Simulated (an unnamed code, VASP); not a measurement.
# Al2O3 (amorphous Al2O3) in two plane-wave programs

One calculation is typed for both programs; each brings its own data sets. How far apart do they land? Of the first pair: The structure shown is the start of the unnamed-code relaxation below; VASP solves that cell, so the two are compared at the walk's first step.

Calculated with the unnamed code; plane waves, with VASP 6.6.1 beside it; PBE.

**1. The starting structure**

The cell holds 155 atoms: 62 Al and 93 O. Cell: a = 12.370 Å, b = 12.403 Å, c = 12.493 Å, α = 91.3°, β = 91.3°, γ = 90.2°. As first built, before any earlier steps moved the atoms or strained the cell (in the runner's words): 155 atoms (62 Al, 93 O) placed at random at 2.7 g/cm^3, melted at 5000 K for 10 ps at fixed volume with the Morse and Coulomb pair potential with partial charges (Pedone, Malavasi, Menziani, Cormack and Segre, J. Phys. Chem. B 110, 11780 (2006)). Quenched from 5000 K to 300 K at 20 K/ps and fixed volume, held 5 ps, then minimised at fixed cell.

**2. The unnamed code: relaxation, PBE**

The unnamed code runs on its default PAW (the set named soft_2) files.

The two programs are compared at the cell with which this relaxation starts, whose forces are those of its first step.

Input file input.yaml:

```yaml
crystal:
  lattice:
    - [12.36886, -0.01894, -0.14122]
    - [-0.01913, 12.40205, -0.14675]
    - [-0.14263, -0.14675, 12.49176]
  atoms:
    - { symbol: Al, position: [0.31219, 0.67262, 0.01563] }
    - { symbol: Al, position: [0.85424, 0.93009, 0.46889] }
    - { symbol: Al, position: [0.19098, 0.59063, 0.81657] }
    - { symbol: Al, position: [0.43743, 0.88019, 0.53005] }
    - { symbol: Al, position: [0.02743, 0.75427, 0.68273] }
    - { symbol: Al, position: [0.57071, 0.34989, 0.94595] }
    - { symbol: Al, position: [0.94181, 0.8288, 0.89213] }
    - { symbol: Al, position: [0.05569, 0.58, 0.47609] }
    - { symbol: Al, position: [0.25308, 0.23875, 0.41326] }
    - { symbol: Al, position: [0.84355, 0.24914, 0.24354] }
    - { symbol: Al, position: [0.43104, 0.92697, 0.25976] }
    - { symbol: Al, position: [0.62644, 0.70625, 0.57848] }
    - { symbol: Al, position: [0.19175, 0.05426, 0.17567] }
    - { symbol: Al, position: [0.21004, 0.21809, 0.9792] }
    - { symbol: Al, position: [0.44414, 0.4339, 0.48967] }
    - { symbol: Al, position: [0.07852, 0.32243, 0.56899] }
    - { symbol: Al, position: [0.32288, 0.00853, 0.97021] }
    - { symbol: Al, position: [0.9391, 0.03054, 0.16834] }
    - { symbol: Al, position: [0.18844, 0.85425, 0.53108] }
    - { symbol: Al, position: [0.78454, 0.88238, 0.73968] }
    - { symbol: Al, position: [0.60994, 0.54747, 0.35009] }
    - { symbol: Al, position: [0.58331, 0.72548, 0.78488] }
    - { symbol: Al, position: [0.62113, 0.30635, 0.34025] }
    - { symbol: Al, position: [0.401, 0.65985, 0.24509] }
    - { symbol: Al, position: [0.75064, 0.92824, 0.02105] }
    - { symbol: Al, position: [0.27233, 0.0048, 0.39691] }
    - { symbol: Al, position: [0.04716, 0.17405, 0.76519] }
    - { symbol: Al, position: [0.46736, 0.19791, 0.47635] }
    - { symbol: Al, position: [0.07545, 0.41621, 0.27684] }
    - { symbol: Al, position: [0.2406, 0.1163, 0.6174] }
[... 119 atom lines left out ...]
    - { symbol: O, position: [0.82112, 0.41225, 0.51212] }
    - { symbol: O, position: [0.70661, 0.39491, 0.92643] }
    - { symbol: O, position: [0.59366, 0.34521, 0.21171] }
    - { symbol: O, position: [0.07808, 0.50657, 0.8571] }
    - { symbol: O, position: [0.74103, 0.60402, 0.59027] }
    - { symbol: O, position: [0.3343, 0.15227, 0.94298] }
kpoints:
  mp_grid: { grid: [1, 1, 1] }
hamiltonian:
  xc: pbe
scf:
  occupations: { method: fixed }
output:
  forces: true
  eigenvalues: true
  stress: true
relax:
  f_tol: 0.05
  max_steps: 70
```

Run with:

```console
$ dft run input.yaml --threads 4 --pin off --max-ram 8192MiB --backend cpu --events-out ev --progress --plain --runs-dir out
```

Numbers of over 12 decimals in the logs are rounded to 6 here.

Output:

```text
Warning: output.stress: scf.convergence.dr2_threshold = 1e-7 eV (the SCF's general default) is looser than the 1.08e-8 eV advised for a printed stress (1e-10 eV for each atom of the cell: 155, of which 108 are counted). What an SCF threshold leaves in a stress goes as its square root, and in the free energy as the threshold itself, and one threshold admits the most on a small cell: [figures from the program's tests c [...]
Engine: dft, aarch64-unknown-linux-gnu
Pseudopotentials: kind: paw
Pseudopotential: Al, paw, valence charge 3, recommended cutoff 420 eV (normal), Al.paw
Pseudopotential: O, paw, valence charge 6, recommended cutoff 420 eV (normal), O.paw
Functional definition: PBE
  parameter kappa = 0.804
  parameter beta = 0.066725
  exchange = pbe_x(kappa = kappa, mu = beta*pi^2/3)
  correlation = pbe_c(beta = beta)
Crystal: 155 atoms, lattice volume = 1915.705 Å³
Basis set: ecut = 420 eV, 37425 PW (Γ), exchange–correlation on 180×180×180 points (8 copies of the dense FFT grid, shifted against one another)
Bands: 527, of which v1, the nominal top of the filled ones, is band 372 counted from 1 (371 counted from 0)
Symmetry: 1 space group operations
Space group: P1 (ITA 1), of the structure as read, at distance tolerance 1.2e-4 Å
k-points: 1
Non-local potential: Al, projectors of the file, l = 0: 2, l = 1: 2, l = 2: 1
Non-local potential: O, projectors of the file, l = 0: 2, l = 1: 2, l = 2: 1
PAW form: soft (Blöchl's): semilocal exchange-correlation on the pseudo side does not see the compensation charge
PAW one-centre angular grid: Al, 110 points (default); XC on 64 Gauss nodes
PAW one-centre angular grid: O, 110 points (default); XC on 64 Gauss nodes
Initial density: superposition of atomic densities (neutral atoms: chi_scale 0, normalization atom), corrected by the library's trained network
Initial wavefunctions: pseudopotential atomic-orbital guess
Functional: x = pbe(κ = 0.804, μ = 0.219515), c = pbe(β = 0.066725)
SCF iter   1: F=—  HF=-86307.972082 eV  |F-HF|=—  |Δ(HF+E_count)|=         —  Δρ=2.33e-3  dr2=1.79e-1  ethr=1.77e-3  ⟨swp⟩=5.0  Hψ=1904  notcnv=0  defer=150
preconditioner: auto → Resta (q_TF=auto, 2.330 Å⁻¹)  ε∞=3.3  [insulator: Δε(μ)=3.225 eV  Ē_g=15.219 eV  n_scr=420 (ndim 8)  ℏωp=23.1 eV  f_vac=0.076  ε∞_Penn≈3.3]
SCF iter   2: F=—  HF=-86307.950620 eV  |F-HF|=—  |Δ(HF+E_count)|=   2.15e-2  Δρ=1.30e-3  dr2=4.28e-2  ethr=2.40e-5  ⟨swp⟩=2.0  Hψ=981  notcnv=0  defer=153
SCF iter   3: F=—  HF=-86307.954719 eV  |F-HF|=—  |Δ(HF+E_count)|=   4.10e-3  Δρ=5.78e-4  dr2=1.22e-2  ethr=5.75e-6  ⟨swp⟩=3.0  Hψ=663  notcnv=0  defer=153
SCF iter   4: F=—  HF=-86307.953681 eV  |F-HF|=—  |Δ(HF+E_count)|=   1.04e-3  Δρ=1.83e-4  dr2=7.36e-4  ethr=1.64e-6  ⟨swp⟩=3.0  Hψ=662  notcnv=0  defer=153
SCF iter   5: F=—  HF=-86307.953855 eV  |F-HF|=—  |Δ(HF+E_count)|=   1.74e-4  Δρ=1.31e-4  dr2=2.64e-4  ethr=9.89e-8  ⟨swp⟩=2.0  Hψ=685  notcnv=0  defer=153
SCF iter   6: F=-86307.953842 eV  HF=-86307.953835 eV  |F-HF|=6.65e-6  |Δ(HF+E_count)|=   2.00e-5  Δρ=2.97e-5  dr2=1.84e-5  ethr=8.40e-9  ⟨swp⟩=14.0  Hψ=3545  notcnv=0
SCF 1 converged in 6 iterations: F = -86307.953842 eV  dr2 = 1.84e-5
  greatest PAW one-centre occupation: 0.863 electrons in one spin orbital (limit 2), on the O atom at site 72 (counted from 0), in its partial waves of l = 0
relax step   1: F+E_penalty+E_count = -86307.95384188 eV  Δ(F+E_penalty+E_count) = +0.000e0 eV  max|allowed force component| = 2.148e-1 eV/Å  Δτ_max = 0.0000 Å  (6 SCF iters, dr2 threshold 6.25e-5 eV, accepted)
Initial density: handed on by an earlier stage of this run
Initial wavefunctions: those handed on with the density
iter 1 solved again at ethr=1.82e-6 eV; its pass at ethr=3.10e-3 eV (dr2=1.36e-2 eV) is discarded
SCF iter   1: F=—  HF=-86307.993160 eV  |F-HF|=—  |Δ(HF+E_count)|=         —  Δρ=9.25e-4  dr2=1.42e-2  ethr=1.82e-6  ⟨swp⟩=3.0  Hψ=1531  notcnv=0  defer=153
[...]
- { symbol: Al, position: [0.768450, 0.471262, 0.630197] }
    - { symbol: Al, position: [0.668071, 0.820875, 0.410188] }
    - { symbol: Al, position: [0.175420, 0.631604, 0.230237] }
    - { symbol: Al, position: [0.652543, 0.097203, 0.861180] }
    - { symbol: Al, position: [0.852229, 0.663708, 0.520117] }
    - { symbol: Al, position: [0.994863, 0.00395836, 0.627801] }
    - { symbol: Al, position: [0.605182, 0.773974, 0.168182] }
    - { symbol: Al, position: [0.826006, 0.379371, 0.013012] }
    - { symbol: Al, position: [0.069055, 0.033906, 0.961506] }
    - { symbol: Al, position: [0.541774, 0.333047, 0.688276] }
    - { symbol: Al, position: [0.407687, 0.569970, 0.653908] }
    - { symbol: Al, position: [0.069331, 0.866246, 0.297227] }
    - { symbol: Al, position: [0.233397, 0.322103, 0.179984] }
    - { symbol: Al, position: [0.495453, 0.838318, 0.984149] }
    - { symbol: O, position: [0.098982, 0.587708, 0.097543] }
    - { symbol: O, position: [0.106620, 0.547043, 0.327216] }
    - { symbol: O, position: [0.558578, 0.978063, 0.249415] }
    - { symbol: O, position: [0.448748, 0.954423, 0.643929] }
    - { symbol: O, position: [0.904360, 0.342543, 0.898237] }
    - { symbol: O, position: [0.730259, 0.205158, 0.799625] }
    - { symbol: O, position: [0.767678, 0.289891, 0.361917] }
    - { symbol: O, position: [0.573591, 0.831072, 0.514508] }
    - { symbol: O, position: [0.324186, 0.786403, 0.545814] }
    - { symbol: O, position: [0.376762, 0.562360, 0.507498] }
    - { symbol: O, position: [0.299863, 0.630589, 0.147096] }
    - { symbol: O, position: [0.929063, 0.096677, 0.737943] }
    - { symbol: O, position: [0.806664, 0.270370, 0.103283] }
    - { symbol: O, position: [0.650281, 0.640890, 0.117433] }
    - { symbol: O, position: [0.713141, 0.00804386, 0.759933] }
    - { symbol: O, position: [0.496551, 0.306293, 0.824200] }
    - { symbol: O, position: [0.253314, 0.565237, 0.943740] }
    - { symbol: O, position: [0.809338, 0.882961, 0.901278] }
    - { symbol: O, position: [0.109891, 0.089971, 0.670003] }
    - { symbol: O, position: [0.293451, 0.578189, 0.725271] }
    - { symbol: O, position: [0.400710, 0.922294, 0.400311] }
    - { symbol: O, position: [0.845051, 0.498323, 0.082314] }
    - { symbol: O, position: [0.069637, 0.978639, 0.209193] }
    - { symbol: O, position: [0.863204, 0.441197, 0.732514] }
[...]
- { symbol: O, position: [0.458947, 0.698623, 0.015350] }
    - { symbol: O, position: [0.292134, 0.671014, 0.333177] }
    - { symbol: O, position: [0.821155, 0.412168, 0.510699] }
    - { symbol: O, position: [0.705495, 0.392338, 0.925839] }
    - { symbol: O, position: [0.592705, 0.348147, 0.214751] }
    - { symbol: O, position: [0.079081, 0.504196, 0.855580] }
    - { symbol: O, position: [0.742125, 0.603913, 0.589935] }
    - { symbol: O, position: [0.334941, 0.150839, 0.941736] }
```

The job ended after 2.4 min (4 threads of Arm Neoverse V2, shared host; peak memory 2.8 GiB).

**3. VASP: single point, PBE, start cell, pair 1**

The same cell, functional and mesh now go to VASP, with its own data sets.

Lines of VASP's logs that name or quote its potential files are left out.

Input file INCAR:

```
SYSTEM = Al2O3
PREC = Accurate
ENCUT = 520
EDIFF = 1E-06
NELM = 120
ISMEAR = 0
SIGMA = 0.01
LREAL = Auto
ALGO = Normal
GGA = PE
NBANDS = 480
LORBIT = 11
LWAVE = .FALSE.
LCHARG = .FALSE.
ISIF = 2
LASPH = .TRUE.
GGA_COMPAT = .FALSE.
EFERMI = MIDGAP
```

Input file POSCAR:

```
Al2O3
1.0
   12.3688600000     -0.0189400000     -0.1412200000
   -0.0191300000     12.4020500000     -0.1467500000
   -0.1426300000     -0.1467500000     12.4917600000
Al O
62 93
Direct
    0.3121869874      0.6726232430      0.0156338664
    0.8542395941      0.9300872429      0.4688871719
    0.1909769151      0.5906321391      0.8165738876
    0.4374323023      0.8801907448      0.5300487827
    0.0274323242      0.7542712513      0.6827271176
    0.5707085180      0.3498878754      0.9459468884
    0.9418086221      0.8288030936      0.8921264151
    0.0556882292      0.5800025544      0.4760882107
    0.2530799935      0.2387540463      0.4132625917
    0.8435460185      0.2491375833      0.2435434646
    0.4310407704      0.9269664461      0.2597635484
    0.6264375930      0.7062506899      0.5784779571
    0.1917471717      0.0542580801      0.1756710751
    0.2100384173      0.2180910527      0.9792028095
    0.4441429266      0.4339017043      0.4896665433
    0.0785216532      0.3224294938      0.5689915077
    0.3228789433      0.0085303526      0.9702114669
    0.9390998895      0.0305426042      0.1683431169
    0.1884401815      0.8542463233      0.5310838641
    0.7845411949      0.8823788793      0.7396781565
    0.6099435862      0.5474682390      0.3500929571
    0.5833137356      0.7254791897      0.7848805642
    0.6211316021      0.3063522044      0.3402461615
    0.4009973083      0.6598474712      0.2450864775
    0.7506398593      0.9282421772      0.0210478668
    0.2723292670      0.0047979137      0.3969066355
    0.0471562455      0.1740506724      0.7651925222
    0.4673613976      0.1979072907      0.4763495033
    0.0754514125      0.4162098603      0.2768412174
    0.2406030107      0.1163001965      0.6174025927
[... 119 atom lines left out ...]
    0.8211209182      0.4122467943      0.5121180613
    0.7066125260      0.3949134898      0.9264300127
    0.5936601816      0.3452100229      0.2117072584
    0.0780782160      0.5065660886      0.8570981815
    0.7410339197      0.6040176453      0.5902681767
    0.3342999926      0.1522662515      0.9429780045
```

Input file KPOINTS:

```
Automatic mesh
0
Gamma
1 1 1
0 0 0
```

Potentials, in the order of the species: Al and O (PBE family, release 64).

Run with:

```console
$ export OMP_NUM_THREADS=3
$ mpirun -np 1 vasp_gam
```

Output:

```text
[banner, memory and clock lines left out]
running    1 mpi-ranks, on    1 nodes
[...]
Offloading initialized ...    1 GPUs detected
[...]
LDA part: xc-table for (Slater+PW92), standard interpolation
 POSCAR, INCAR and KPOINTS ok, starting setup
[...]
entering main loop
       N       E                     dE             d eps       ncg     rms          rms(c)
DAV:   1     0.641225735245E+04    0.64123E+04   -0.42794E+05   976   0.151E+03
DAV:   2    -0.692755943178E+03   -0.71050E+04   -0.68630E+04  1192   0.357E+02
DAV:   3    -0.129816203920E+04   -0.60541E+03   -0.60083E+03  1136   0.110E+02
DAV:   4    -0.131027733890E+04   -0.12115E+02   -0.12063E+02  1128   0.170E+01
[...]
DAV:  16    -0.113854132425E+04    0.12697E-04   -0.15580E-04  1136   0.372E-02    0.202E-02
DAV:  17    -0.113854132163E+04    0.26150E-05   -0.77167E-05  1160   0.175E-02    0.925E-03
DAV:  18    -0.113854132185E+04   -0.21868E-06   -0.96218E-06  1096   0.529E-03
   1 F= -.11385413E+04 E0= -.11385413E+04  d E =0.000000E+00
```

From OUTCAR (step 3):

```text
  FREE ENERGIE OF THE ION-ELECTRON SYSTEM (eV)
  ---------------------------------------------------
  free  energy   TOTEN  =     -1138.5413218490 eV

  energy  without entropy=    -1138.5413218490  energy(sigma->0) =    -1138.54132185

[... 1 further part left out ...]
```

The run ends at a pressure of -1.62 GPa, with forces up to 0.27 eV/Å.

**4. Differences**

Known differences besides the potentials themselves: fixed occupations in the unnamed code, narrow Gaussian smearing in VASP; the cutoff is 420 eV in the unnamed code and 520 eV in VASP (PREC = Accurate, projectors in real space). Total energies have different zeros and are not compared.

Forces on 10 of the 155 atoms, those with the largest forces and the largest differences (eV/Å; atoms numbered as in POSCAR):

| atom | unnamed code x, y, z | VASP x, y, z |
| --- | --- | --- |
| Al14 | 0.059, -0.152, -0.100 | 0.058, -0.185, -0.103 |
| Al23 | 0.177, -0.032, 0.050 | 0.198, -0.040, 0.079 |
| Al37 | -0.179, -0.215, 0.085 | -0.172, -0.196, 0.069 |
| Al41 | -0.057, 0.066, 0.057 | -0.078, 0.087, 0.034 |
| Al43 | 0.142, -0.064, -0.004 | 0.151, -0.046, -0.035 |
| Al45 | 0.176, -0.050, 0.106 | 0.180, -0.056, 0.112 |
| Al47 | -0.057, -0.008, 0.101 | -0.051, -0.003, 0.137 |
| Al58 | 0.159, 0.128, -0.003 | 0.161, 0.154, 0.021 |
| Al61 | 0.144, 0.191, -0.013 | 0.152, 0.174, -0.016 |
| O131 | 0.187, -0.059, -0.122 | 0.182, -0.058, -0.140 |

The forces differ by 10 meV/Å r.m.s., which is 14.5 % of the r.m.s. force of 0.071 eV/Å (both taken over all components).

**5. The unnamed code: relaxation, PBE**

This run makes the geometry at which the two programs are then compared.

The structure compared here is the end of the unnamed-code relaxation.

This is the run of step 2 again, met here at its other cell.

**6. VASP: single point, PBE, relaxed atoms in a fixed cell, pair 2**

The same cell, functional and mesh now go to VASP, with its own data sets.

Changes to INCAR since step 3:

```diff
@@ -2,3 +2,3 @@
 PREC = Accurate
-ENCUT = 520
+ENCUT = 600
 EDIFF = 1E-06
```

Input file POSCAR:

```
Al2O3
1.0
   12.3688600000     -0.0189400000     -0.1412200000
   -0.0191300000     12.4020500000     -0.1467500000
   -0.1426300000     -0.1467500000     12.4917600000
Al O
62 93
Direct
    0.3120500000      0.6729900000      0.0153000000
    0.8545300000      0.9304900000      0.4680600000
    0.1911000000      0.5896900000      0.8160400000
    0.4374700000      0.8783600000      0.5296700000
    0.0278400000      0.7547600000      0.6828600000
    0.5702600000      0.3496000000      0.9472500000
    0.9427300000      0.8304900000      0.8933000000
    0.0552000000      0.5803400000      0.4758800000
    0.2526300000      0.2400300000      0.4133900000
    0.8422300000      0.2478300000      0.2429600000
    0.4303400000      0.9268200000      0.2611400000
    0.6272000000      0.7056500000      0.5779000000
    0.1923000000      0.0542900000      0.1762700000
    0.2122800000      0.2173200000      0.9790400000
    0.4447400000      0.4344500000      0.4907200000
    0.0777200000      0.3222600000      0.5687000000
    0.3226900000      0.0071300000      0.9701800000
    0.9403900000      0.0299500000      0.1671900000
    0.1890800000      0.8546000000      0.5312700000
    0.7866000000      0.8807000000      0.7387600000
    0.6098200000      0.5470100000      0.3496200000
    0.5843200000      0.7261100000      0.7847900000
    0.6216900000      0.3066600000      0.3419000000
    0.3999100000      0.6598500000      0.2454300000
    0.7498800000      0.9284900000      0.0205200000
    0.2717000000      0.0052600000      0.3970500000
    0.0472700000      0.1739100000      0.7653700000
    0.4657500000      0.1987000000      0.4754500000
    0.0746100000      0.4155200000      0.2767700000
    0.2397700000      0.1169500000      0.6179400000
[... 119 atom lines left out ...]
    0.8211600000      0.4121700000      0.5107000000
    0.7054900000      0.3923400000      0.9258400000
    0.5927000000      0.3481500000      0.2147500000
    0.0790800000      0.5042000000      0.8555800000
    0.7421200000      0.6039100000      0.5899300000
    0.3349400000      0.1508400000      0.9417400000
```

KPOINTS is that of step 3.

Output:

```text
[... set-up lines as in an earlier step ...]
 entering main loop
       N       E                     dE             d eps       ncg     rms          rms(c)
DAV:   1     0.690085381930E+04    0.69009E+04   -0.46168E+05   968   0.169E+03
DAV:   2    -0.641068753412E+03   -0.75419E+04   -0.72766E+04  1200   0.374E+02
DAV:   3    -0.129772508706E+04   -0.65666E+03   -0.65178E+03  1136   0.116E+02
DAV:   4    -0.131118251127E+04   -0.13457E+02   -0.13400E+02  1136   0.181E+01
[...]
DAV:  16    -0.113889112233E+04    0.11427E-04   -0.15541E-04  1136   0.372E-02    0.200E-02
DAV:  17    -0.113889111971E+04    0.26240E-05   -0.78618E-05  1152   0.179E-02    0.913E-03
DAV:  18    -0.113889111996E+04   -0.25389E-06   -0.96154E-06  1088   0.532E-03
   1 F= -.11388911E+04 E0= -.11388911E+04  d E =0.000000E+00
```

From OUTCAR (step 6):

```text
  Total      -24.4822442    -11.3859622    -11.5793817     -1.1495483      0.6098066     -0.3073081
  in kB      -20.4754395     -9.5225167     -9.6842808     -0.9614113      0.5100046     -0.2570135
  external PRESSURE =     -13.2274123 kB  Pullay stress =       0.0000000 kB

  FREE ENERGIE OF THE ION-ELECTRON SYSTEM (eV)
  ---------------------------------------------------
  free  energy   TOTEN  =     -1138.8911199629 eV

  energy  without entropy=    -1138.8911199629  energy(sigma->0) =    -1138.89111996

[... 1 part as in an earlier step ...]

[... 2 further parts left out ...]
[key lines of the parts left out:]
E-fermi :   4.6140
```

The run ends at a pressure of -1.32 GPa, with forces up to 0.046 eV/Å.

**7. Side by side**

What differs besides the data sets and the points named for the pairs above, as far as they apply: the cutoff is 420 eV in the unnamed code and 600 eV in VASP (PREC = Accurate, projectors in real space). Total energies have different zeros and are not compared.

Compared:

| quantity | unnamed code | VASP | difference |
| --- | --- | --- | --- |
| pressure (GPa) | -1.03 | -1.32 | +0.29 |
| gap on the k mesh (eV) | 3.117 | 3.100 | +0.017 |

The largest component of a force difference here is 38 meV/Å. A gap on the mesh is an upper bound, since the band edges may lie between its points.

**8. Results**

| Property | Result |
| --- | --- |
| r.m.s. force difference (single point, PBE, start cell, pair 1) | 10 meV/Å |
| difference in gap on the k mesh (single point, PBE, relaxed atoms in a fixed cell, pair 2) | 0.017 eV |
| r.m.s. force difference (single point, PBE, relaxed atoms in a fixed cell, pair 2) | 9.9 meV/Å |

In words: The r.m.s. force difference is 10 meV/Å (single point, PBE, start cell, pair 1), within the 12 meV/Å picked in this series as the mark of a large difference. Such differences can come from data sets, numerical settings and the points named under the comparisons, not from the functional's error against experiment.

[Lines on the potential files, build, host, timing and source positions are cut from VASP's logs without a mark.]

[Logs are printed without paths, hosts, clocks, repeated set-up lines and the standing remarks that a program may print on its own settings, such as how far it seeks lower states.]

[Hosts, paths, dates, database ids (printed as entryN), source tags and the programs' standing remarks are cut or masked in the printed files.]

[VASP runs that did not converge can be left out without a line of their own.]
